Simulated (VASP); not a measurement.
### Question
What does LDA (Ceperley-Alder, Perdew-Zunger), VASP's LDA PAW potentials (set 64) run with VASP give for FeAl (CsCl type)?

### Answer

```yaml
space_group: Pm-3m (221)
cell: a = 2.8122 Å, b = 2.8122 Å, c = 2.8122 Å, α = 90.00°, β = 90.00°, γ = 90.00°
volume_per_atom: 11.12 Å^3/atom
band gap (over mesh and band path): none (metal, semimetal or under 0.01 eV)
density: 6.18 g/cm³
```
Measured: a 2.910 Å (computed value off by -3.4 %), as given by Yibo Liu et al., IUCrData (2023), doi:10.1107/s2414314623010659. The calculation is for a static lattice, while the measured a holds thermal and zero-point effects, which are part of the difference.

The compound is FeAl in the CsCl type structure. It was relaxed first, which changed the volume by -10 %. Symmetry was kept, so distortions that lower it aren't found. The run is not spin-polarised, so no magnetic state was tried. The electron count is odd and the run is not spin-polarised, which forces a metal.
